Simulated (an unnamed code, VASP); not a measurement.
# Te2Pd (Merenskyite): VASP beside the unnamed code, part 2 of 2

Wanted: the spread between two codes on one cell, functional and k mesh. The cell is taken from a series of VASP runs on this material, whose earlier steps may have relaxed, scaled or displaced it; both programs get it as it stands.

VASP 6.6.1 and the unnamed code.

So far: Starting point; the unnamed code: zone-centre phonons, PBE.

**3. VASP: zone-centre phonons, PBE**

Level of this step: PBE; plane waves and PAW (Te, Pd) (VASP).

The same cell, functional, mesh and smearing now go to VASP, with its own data sets and cutoff.

Lines of VASP's logs that name or quote its potential files are left out.

Input file INCAR:

```
SYSTEM = Te2Pd
PREC = Accurate
ENCUT = 450
EDIFF = 1E-08
NELM = 100
ISMEAR = 1
SIGMA = 0.15
LREAL = .FALSE.
ALGO = Normal
GGA = PE
NBANDS = 17
LORBIT = 11
LWAVE = .FALSE.
LCHARG = .FALSE.
KPAR = 2
IBRION = 8
ISIF = 2
```

Input file POSCAR:

```
Te2Pd
1.0
    4.0970306049      0.0000000000      0.0000000000
   -2.0485153025      3.5481325840      0.0000000000
    0.0000000000      0.0000000000      5.2219476182
Te Pd
2 1
Direct
    0.6666666667      0.3333333333      0.7378535480
    0.3333333333      0.6666666667      0.2621464520
    0.0000000000      0.0000000000      0.0000000000
```

Input file KPOINTS:

```
Automatic mesh
0
Gamma
10 10 8
0 0 0
```

The projector-augmented-wave data sets are Te and Pd (PBE family, release 64).

The run is started by

```bash
> mpirun -np 2 vasp_std
```

Numbers of over 12 decimals in the logs are rounded to 6 here.

The log of the run:

```text
[banner, memory and clock lines left out]
running    2 mpi-ranks, on    1 nodes
 distrk:  each k-point on    1 cores,    2 groups
 distr:  one band on    1 cores,    1 groups

 POSCAR found type information on POSCAR TePd
 POSCAR found :  2 types and       3 ions
 LDA part: xc-table for (Slater+PW92), standard interpolation
 POSCAR, INCAR and KPOINTS ok, starting setup
 FFT: planning ... GRIDC
 FFT: planning ... GRID_SOFT
 FFT: planning ... GRID
 WAVECAR not read
 entering main loop
       N       E                     dE             d eps       ncg     rms          rms(c)
DAV:   1     0.960886571106E+02    0.96089E+02   -0.83309E+03  3204   0.967E+02
DAV:   2    -0.876783406891E+01   -0.10486E+03   -0.10200E+03  3954   0.194E+02
DAV:   3    -0.126504892041E+02   -0.38827E+01   -0.38547E+01  3856   0.389E+01
DAV:   4    -0.127065282043E+02   -0.56039E-01   -0.56026E-01  4454   0.485E+00
DAV:   5    -0.127074659192E+02   -0.93771E-03   -0.93770E-03  4050   0.525E-01    0.106E+01
DAV:   6    -0.125911881048E+02    0.11628E+00   -0.11801E+00  3377   0.108E+01    0.668E+00
DAV:   7    -0.125338333319E+02    0.57355E-01   -0.52835E-01  3307   0.829E+00    0.335E+00
DAV:   8    -0.124978287533E+02    0.36005E-01   -0.13660E-01  3398   0.379E+00    0.723E-01
DAV:   9    -0.124978531659E+02   -0.24413E-04   -0.57514E-03  3893   0.530E-01    0.407E-01
DAV:  10    -0.124977304291E+02    0.12274E-03   -0.17831E-03  3540   0.287E-01    0.792E-02
DAV:  11    -0.124976990926E+02    0.31336E-04   -0.20937E-04  3383   0.931E-02    0.278E-02
DAV:  12    -0.124977024232E+02   -0.33306E-05   -0.13261E-05  4184   0.244E-02    0.166E-02
DAV:  13    -0.124977038054E+02   -0.13822E-05   -0.49489E-06  3410   0.153E-02    0.965E-03
DAV:  14    -0.124977034830E+02    0.32240E-06   -0.45561E-07  4034   0.526E-03    0.336E-03
DAV:  15    -0.124977034723E+02    0.10773E-07   -0.10948E-07  3438   0.213E-03    0.188E-03
DAV:  16    -0.124977035418E+02   -0.69550E-07   -0.18170E-08  2956   0.130E-03    0.403E-04
DAV:  17    -0.124977035613E+02   -0.19475E-07   -0.47992E-09  1729   0.516E-04    0.146E-04
DAV:  18    -0.124977035608E+02    0.52751E-09   -0.48449E-10  1699   0.195E-04
   1 F= -.12497704E+02 E0= -.12497496E+02  d E =-.623646E-03
 Linear response reoptimize wavefunctions to high precision
DAV:   1    -0.124977035609E+02   -0.19145E-09   -0.56345E-11  1818   0.600E-05
DAV:   2    -0.124977035609E+02    0.32742E-10   -0.10655E-11  1695   0.238E-05
 Linear response DOF=           4
 Linear response progress:
  Degree of freedom:   1/  4
       N       E                     dE             d eps       ncg     rms          rms(c)
RMM:   1    -0.439785156535E-01   -0.43979E-01    0.35061E-02 33581   0.103E+00
RMM:   2    -0.433561272491E-01    0.62239E-03   -0.13802E-03 21404   0.218E-01    0.761E-02
RMM:   3    -0.432898059946E-01    0.66321E-04   -0.51473E-05 22586   0.462E-02    0.504E-02
RMM:   4    -0.432396214769E-01    0.50185E-04   -0.18119E-05 23427   0.266E-02    0.723E-03
RMM:   5    -0.432433399722E-01   -0.37185E-05   -0.50913E-07 23843   0.496E-03    0.405E-03
RMM:   6    -0.432469430303E-01   -0.36031E-05   -0.16753E-07 23842   0.221E-03    0.871E-04
RMM:   7    -0.432466735442E-01    0.26949E-06   -0.87989E-08 24408   0.420E-04    0.358E-04
RMM:   8    -0.432464339940E-01    0.23955E-06    0.27334E-08 24066   0.215E-04    0.351E-05
RMM:   9    -0.432463887876E-01    0.45206E-07   -0.32771E-08 24751   0.580E-05    0.188E-05
RMM:  10    -0.432463787510E-01    0.10037E-07   -0.18494E-08 24446   0.333E-05    0.594E-06
RMM:  11    -0.432463833290E-01   -0.45780E-08   -0.12716E-08 24737   0.192E-05    0.198E-06
 first order change of Fermi-energy  -0.10467E-04
 force on displaced ion       1 direction 1 :  -3.010  -0.000   0.000
 Linear response progress:
  Degree of freedom:   2/  4
       N       E                     dE             d eps       ncg     rms          rms(c)
RMM:   1    -0.545854842513E-01   -0.54585E-01    0.37275E-02  7568   0.102E+00
RMM:   2    -0.530740686630E-01    0.15114E-02   -0.14627E-03  4978   0.225E-01    0.111E-01
RMM:   3    -0.530035726797E-01    0.70496E-04   -0.21539E-04  5293   0.951E-02    0.804E-02
RMM:   4    -0.529207723453E-01    0.82800E-04   -0.70764E-05  5290   0.540E-02    0.533E-02
RMM:   5    -0.528526453481E-01    0.68127E-04   -0.17089E-05  5334   0.273E-02    0.908E-03
RMM:   6    -0.528536581521E-01   -0.10128E-05   -0.36863E-07  5527   0.370E-03    0.611E-03
RMM:   7    -0.528540627742E-01   -0.40462E-06   -0.54077E-08  5417   0.267E-03    0.790E-04
RMM:   8    -0.528528840196E-01    0.11788E-05    0.37373E-08  5596   0.848E-04    0.585E-04
RMM:   9    -0.528522798264E-01    0.60419E-06    0.13680E-08  5550   0.252E-04    0.140E-04
RMM:  10    -0.528523601083E-01   -0.80282E-07   -0.38000E-08  5763   0.589E-05    0.420E-05
RMM:  11    -0.528523252633E-01    0.34845E-07   -0.85439E-09  5428   0.566E-05    0.202E-05
RMM:  12    -0.528523285797E-01   -0.33164E-08   -0.12329E-08  5995   0.187E-05    0.113E-05
 first order change of Fermi-energy   0.51110E+00
 force on displaced ion       1 direction 3 :  -0.000   0.000  -5.330
 Linear response progress:
  Degree of freedom:   3/  4
       N       E                     dE             d eps       ncg     rms          rms(c)
RMM:   1    -0.260960706985E+00   -0.26096E+00   -0.26788E-01 12824   0.338E+00
RMM:   2    -0.257251206551E+00    0.37095E-02   -0.60434E-03 11590   0.492E-01    0.146E-01
RMM:   3    -0.257518626597E+00   -0.26742E-03   -0.13606E-04 12427   0.858E-02    0.905E-02
RMM:   4    -0.258152443945E+00   -0.63382E-03   -0.23481E-04 12703   0.919E-02    0.136E-02
RMM:   5    -0.258085733912E+00    0.66710E-04   -0.58413E-06 13099   0.166E-02    0.781E-03
RMM:   6    -0.258055777369E+00    0.29957E-04   -0.40743E-06 12825   0.112E-02    0.139E-03
RMM:   7    -0.258053721053E+00    0.20563E-05   -0.39661E-07 13230   0.334E-03    0.123E-03
RMM:   8    -0.258045800477E+00    0.79206E-05   -0.19407E-07 13462   0.763E-04    0.725E-04
RMM:   9    -0.258037535011E+00    0.82655E-05   -0.60195E-08 13023   0.121E-03    0.121E-04
RMM:  10    -0.258037915810E+00   -0.38080E-06   -0.87284E-08 13497   0.265E-04    0.498E-05
RMM:  11    -0.258038067191E+00   -0.15138E-06    0.16164E-08 13489   0.866E-05    0.139E-05
RMM:  12    -0.258038215916E+00   -0.14872E-06    0.36961E-09 14413   0.459E-05    0.148E-06
RMM:  13    -0.258038203147E+00    0.12769E-07    0.13865E-09 13777   0.262E-05    0.174E-06
RMM:  14    -0.258038201228E+00    0.19184E-08    0.41640E-09 12167   0.229E-05    0.530E-07
 first order change of Fermi-energy  -0.46015E-04
 force on displaced ion       3 direction 1 :  -8.383   0.000   0.000
 Linear response progress:
  Degree of freedom:   4/  4
       N       E                     dE             d eps       ncg     rms          rms(c)
RMM:   1    -0.268220903002E+00   -0.26822E+00   -0.27040E-01  5431   0.338E+00
RMM:   2    -0.264548269981E+00    0.36726E-02   -0.60263E-03  4808   0.511E-01    0.153E-01
RMM:   3    -0.264710775405E+00   -0.16251E-03   -0.18122E-04  5136   0.974E-02    0.927E-02
RMM:   4    -0.265185889518E+00   -0.47511E-03   -0.31851E-04  5207   0.101E-01    0.160E-02
RMM:   5    -0.265109176033E+00    0.76713E-04   -0.19095E-05  5301   0.267E-02    0.834E-03
RMM:   6    -0.265121704231E+00   -0.12528E-04   -0.60637E-07  5388   0.613E-03    0.199E-03
RMM:   7    -0.265107452173E+00    0.14252E-04   -0.58048E-08  5504   0.164E-03    0.105E-03
RMM:   8    -0.265098353362E+00    0.90988E-05   -0.37874E-08  5451   0.993E-04    0.409E-04
RMM:   9    -0.265094230732E+00    0.41226E-05   -0.60932E-09  5503   0.431E-04    0.874E-05
RMM:  10    -0.265093573690E+00    0.65704E-06   -0.11704E-08  5458   0.199E-04    0.506E-05
RMM:  11    -0.265093735944E+00   -0.16225E-06   -0.10298E-08  5441   0.109E-04    0.994E-06
RMM:  12    -0.265093760924E+00   -0.24979E-07   -0.14769E-09  5687   0.437E-05    0.301E-06
RMM:  13    -0.265093768249E+00   -0.73255E-08   -0.37821E-09  5789   0.267E-05    0.246E-06
 first order change of Fermi-energy  -0.19158E-03
 force on displaced ion       3 direction 3 :  -0.000   0.000  -7.545
 Linear response finished
```

Hardware: 2 MPI ranks of AMD EPYC 7R43 (Zen 3), shared host.

Parts of OUTCAR (step 3):

```text
ion  position               nearest neighbor table
   1  0.667  0.333  0.738-   3 2.73   3 2.73   3 2.73   2 3.43   2 3.43   2 3.43   2 3.62   2 3.62
                             2 3.62
   2  0.333  0.667  0.262-   3 2.73   3 2.73   3 2.73   1 3.43   1 3.43   1 3.43   1 3.62   1 3.62
                             1 3.62
   3  0.000  0.000  0.000-   1 2.73   2 2.73   1 2.73   2 2.73   1 2.73   2 2.73

  LATTYP: Found a hexagonal cell.
 ALAT       =     4.0970306049
 C/A-ratio  =     1.2745688577

 Subroutine GETGRP returns: Found 12 space group operations
 (whereof 12 operations were pure point group operations)

The static configuration has the point symmetry D_3d.

 Found     94 irreducible k-points:

   k-points           NKPTS =     94   k-points in BZ     NKDIM =     94   number of bands    NBANDS=     17

   dimension x,y,z NGX =    28 NGY =   28 NGZ =   36
   dimension x,y,z NGXF=    56 NGYF=   56 NGZF=   72

   ENCUT  =  450.0 eV  33.07 Ry    5.75 a.u.   7.09  7.09  9.03*2*pi/ulx,y,z

   NELECT =      22.0000    total number of electrons

 k-points in reciprocal lattice and weights: Automatic mesh
   0.00000000  0.00000000  0.00000000       0.001
   0.10000000  0.00000000  0.00000000       0.007
   0.20000000  0.00000000  0.00000000       0.007
   0.30000000  0.00000000  0.00000000       0.007
   0.40000000  0.00000000  0.00000000       0.007
   0.50000000  0.00000000  0.00000000       0.004
   0.10000000  0.10000000  0.00000000       0.007
   0.20000000  0.10000000  0.00000000       0.015
   0.30000000  0.10000000  0.00000000       0.015
[...]
0.40000000  0.20000000  0.50000000       0.007
   0.30000000  0.30000000  0.50000000       0.007

 average (electrostatic) potential at core
       1 -87.2817       2 -87.2817       3 -73.5430

  Total        0.0039225      0.0039225     -0.0009218     -0.0000000     -0.0000000     -0.0000000
  in kB        0.0827885      0.0827885     -0.0194554     -0.0000000     -0.0000000     -0.0000000
  external PRESSURE =       0.0487072 kB  Pullay stress =       0.0000000 kB

  energy-cutoff  :      450.00
  volume of cell :       75.91
      direct lattice vectors                 reciprocal lattice vectors
     4.097030605  0.000000000  0.000000000     0.244079212  0.140919199  0.000000000
    -2.048515302  3.548132584  0.000000000     0.000000000  0.281838397  0.000000000
     0.000000000  0.000000000  5.221947618     0.000000000  0.000000000  0.191499431

 POSITION                                       TOTAL-FORCE (eV/Angst)
 -----------------------------------------------------------------------------------
      2.04852      1.18271      3.85303         0.000000      0.000000      0.001858
     -0.00000      2.36542      1.36892        -0.000000     -0.000000     -0.001858
      0.00000      0.00000      0.00000        -0.000000      0.000000      0.000000
 -----------------------------------------------------------------------------------
    total drift:                               -0.000000     -0.000000     -0.000000

 Eigenvectors and eigenvalues of the dynamical matrix
 ----------------------------------------------------

   1 f  =    5.222433 THz    32.813516 2PiTHz  174.201625 cm-1    21.598239 meV
             X         Y         Z           dx          dy          dz
      2.048515  1.182711  3.853033     0.111957   -0.366786    0.000000
     -0.000000  2.365422  1.368915     0.111957   -0.366786   -0.000000
      0.000000  0.000000  0.000000    -0.245277    0.803559   -0.000000

   2 f  =    5.222433 THz    32.813516 2PiTHz  174.201625 cm-1    21.598239 meV
             X         Y         Z           dx          dy          dz
      2.048515  1.182711  3.853033     0.366786    0.111957    0.000000
     -0.000000  2.365422  1.368915     0.366786    0.111957   -0.000000
      0.000000  0.000000  0.000000    -0.803559   -0.245277    0.000000

   3 f  =    4.952764 THz    31.119134 2PiTHz  165.206424 cm-1    20.482977 meV
             X         Y         Z           dx          dy          dz
      2.048515  1.182711  3.853033    -0.000000   -0.000000   -0.383173
     -0.000000  2.365422  1.368915    -0.000000   -0.000000   -0.383173
      0.000000  0.000000  0.000000     0.000000    0.000000    0.840450

   4 f  =    3.635411 THz    22.841960 2PiTHz  121.264251 cm-1    15.034844 meV
             X         Y         Z           dx          dy          dz
      2.048515  1.182711  3.853033    -0.000000   -0.000000    0.707107
     -0.000000  2.365422  1.368915     0.000000   -0.000000   -0.707107
      0.000000  0.000000  0.000000     0.000000   -0.000000    0.000000

   5 f  =    1.872685 THz    11.766428 2PiTHz   62.466053 cm-1     7.744800 meV
             X         Y         Z           dx          dy          dz
      2.048515  1.182711  3.853033    -0.206425    0.676305   -0.000000
     -0.000000  2.365422  1.368915     0.206425   -0.676305    0.000000
      0.000000  0.000000  0.000000    -0.000000    0.000000   -0.000000

   6 f  =    1.872685 THz    11.766428 2PiTHz   62.466053 cm-1     7.744800 meV
             X         Y         Z           dx          dy          dz
      2.048515  1.182711  3.853033     0.676305    0.206425    0.000000
     -0.000000  2.365422  1.368915    -0.676305   -0.206425   -0.000000
      0.000000  0.000000  0.000000     0.000000    0.000000   -0.000000

   7 f/i=    0.000883 THz     0.005549 2PiTHz    0.029461 cm-1     0.003653 meV
             X         Y         Z           dx          dy          dz
      2.048515  1.182711  3.853033    -0.593806   -0.018099    0.000000
     -0.000000  2.365422  1.368915    -0.593806   -0.018099    0.000000
      0.000000  0.000000  0.000000    -0.542088   -0.016523    0.000000

   8 f/i=    0.000883 THz     0.005549 2PiTHz    0.029461 cm-1     0.003653 meV
             X         Y         Z           dx          dy          dz
      2.048515  1.182711  3.853033    -0.018099    0.593806   -0.000000
     -0.000000  2.365422  1.368915    -0.018099    0.593806   -0.000000
      0.000000  0.000000  0.000000    -0.016523    0.542088   -0.000000

   9 f/i=    0.003495 THz     0.021961 2PiTHz    0.116589 cm-1     0.014455 meV
             X         Y         Z           dx          dy          dz
      2.048515  1.182711  3.853033     0.000000    0.000000    0.594288
     -0.000000  2.365422  1.368915     0.000000    0.000000    0.594288
      0.000000  0.000000  0.000000     0.000000    0.000000    0.541889

 ELASTIC MODULI CONTR FROM IONIC RELAXATION (kBar)
 Direction    XX          YY          ZZ          XY          YZ          ZX
 --------------------------------------------------------------------------------
 XX        -456.3036    -48.2768   -262.5040      0.0000    326.8069     -0.0000
 YY         -48.2768   -456.3036   -262.5040      0.0000   -326.8069      0.0000
 ZZ        -262.5040   -262.5040   -273.1313      0.0000      0.0000      0.0000
 XY           0.0000      0.0000      0.0000   -204.0134      0.0000    245.8808
 YZ         326.8069   -326.8069      0.0000      0.0000   -523.5085      0.0000
 ZX          -0.0000      0.0000      0.0000    245.8808      0.0000   -296.3403
 --------------------------------------------------------------------------------
```

**4. Differences**

Known differences besides the potentials themselves: the data sets hold 50 valence electrons in the unnamed code (default PAW (the set named soft_2) files) and 22 in VASP; the cutoff is 420 eV in the unnamed code and 450 eV in VASP; VASP leaves aspherical gradient terms in its spheres out (LASPH is not set), the unnamed code keeps them. Total energies have different zeros and are not compared.

The two programs side by side:

| quantity | unnamed code | VASP | difference |
| --- | --- | --- | --- |
| optical mode 1 to 2 (cm⁻¹) | 63.8 | 62.5 | +2.18 % |
| optical mode 3 (cm⁻¹) | 121.6 | 121.3 | +0.25 % |
| optical mode 4 (cm⁻¹) | 165.6 | 165.2 | +0.23 % |
| optical mode 5 to 6 (cm⁻¹) | 174.8 | 174.2 | +0.35 % |

Modes are paired by rising frequency and degeneracy, not by their patterns, so a pair may still set unlike modes beside each other.

**5. Results**

| Quantity | Value |
| --- | --- |
| r.m.s. difference of the optical zone-centre modes, each program's sorted by frequency (zone-centre phonons, PBE) | 0.89 cm⁻¹ |
| difference in optical mode 1 to 2 (zone-centre phonons, PBE) | +2.2 % |

What this shows: The r.m.s. difference of the optical zone-centre modes, each program's sorted by frequency is 0.89 cm⁻¹ (zone-centre phonons, PBE). Among the rows given in per cent, the largest difference of the zone-centre phonons, PBE pair is in optical mode 1 to 2, +2.2 %. Such differences can come from data sets, numerical settings and the points named under the comparisons, not from the functional's error against experiment.

[Lines on the potential files, build, host, timing and source positions are cut from VASP's logs without a mark.]

[Logs are printed without paths, hosts, clocks, repeated set-up lines and the standing remarks that a program may print on its own settings, such as how far it seeks lower states.]

[Hosts, paths, dates, database ids (printed as entryN), source tags and the programs' standing remarks are cut or masked in the printed files.]
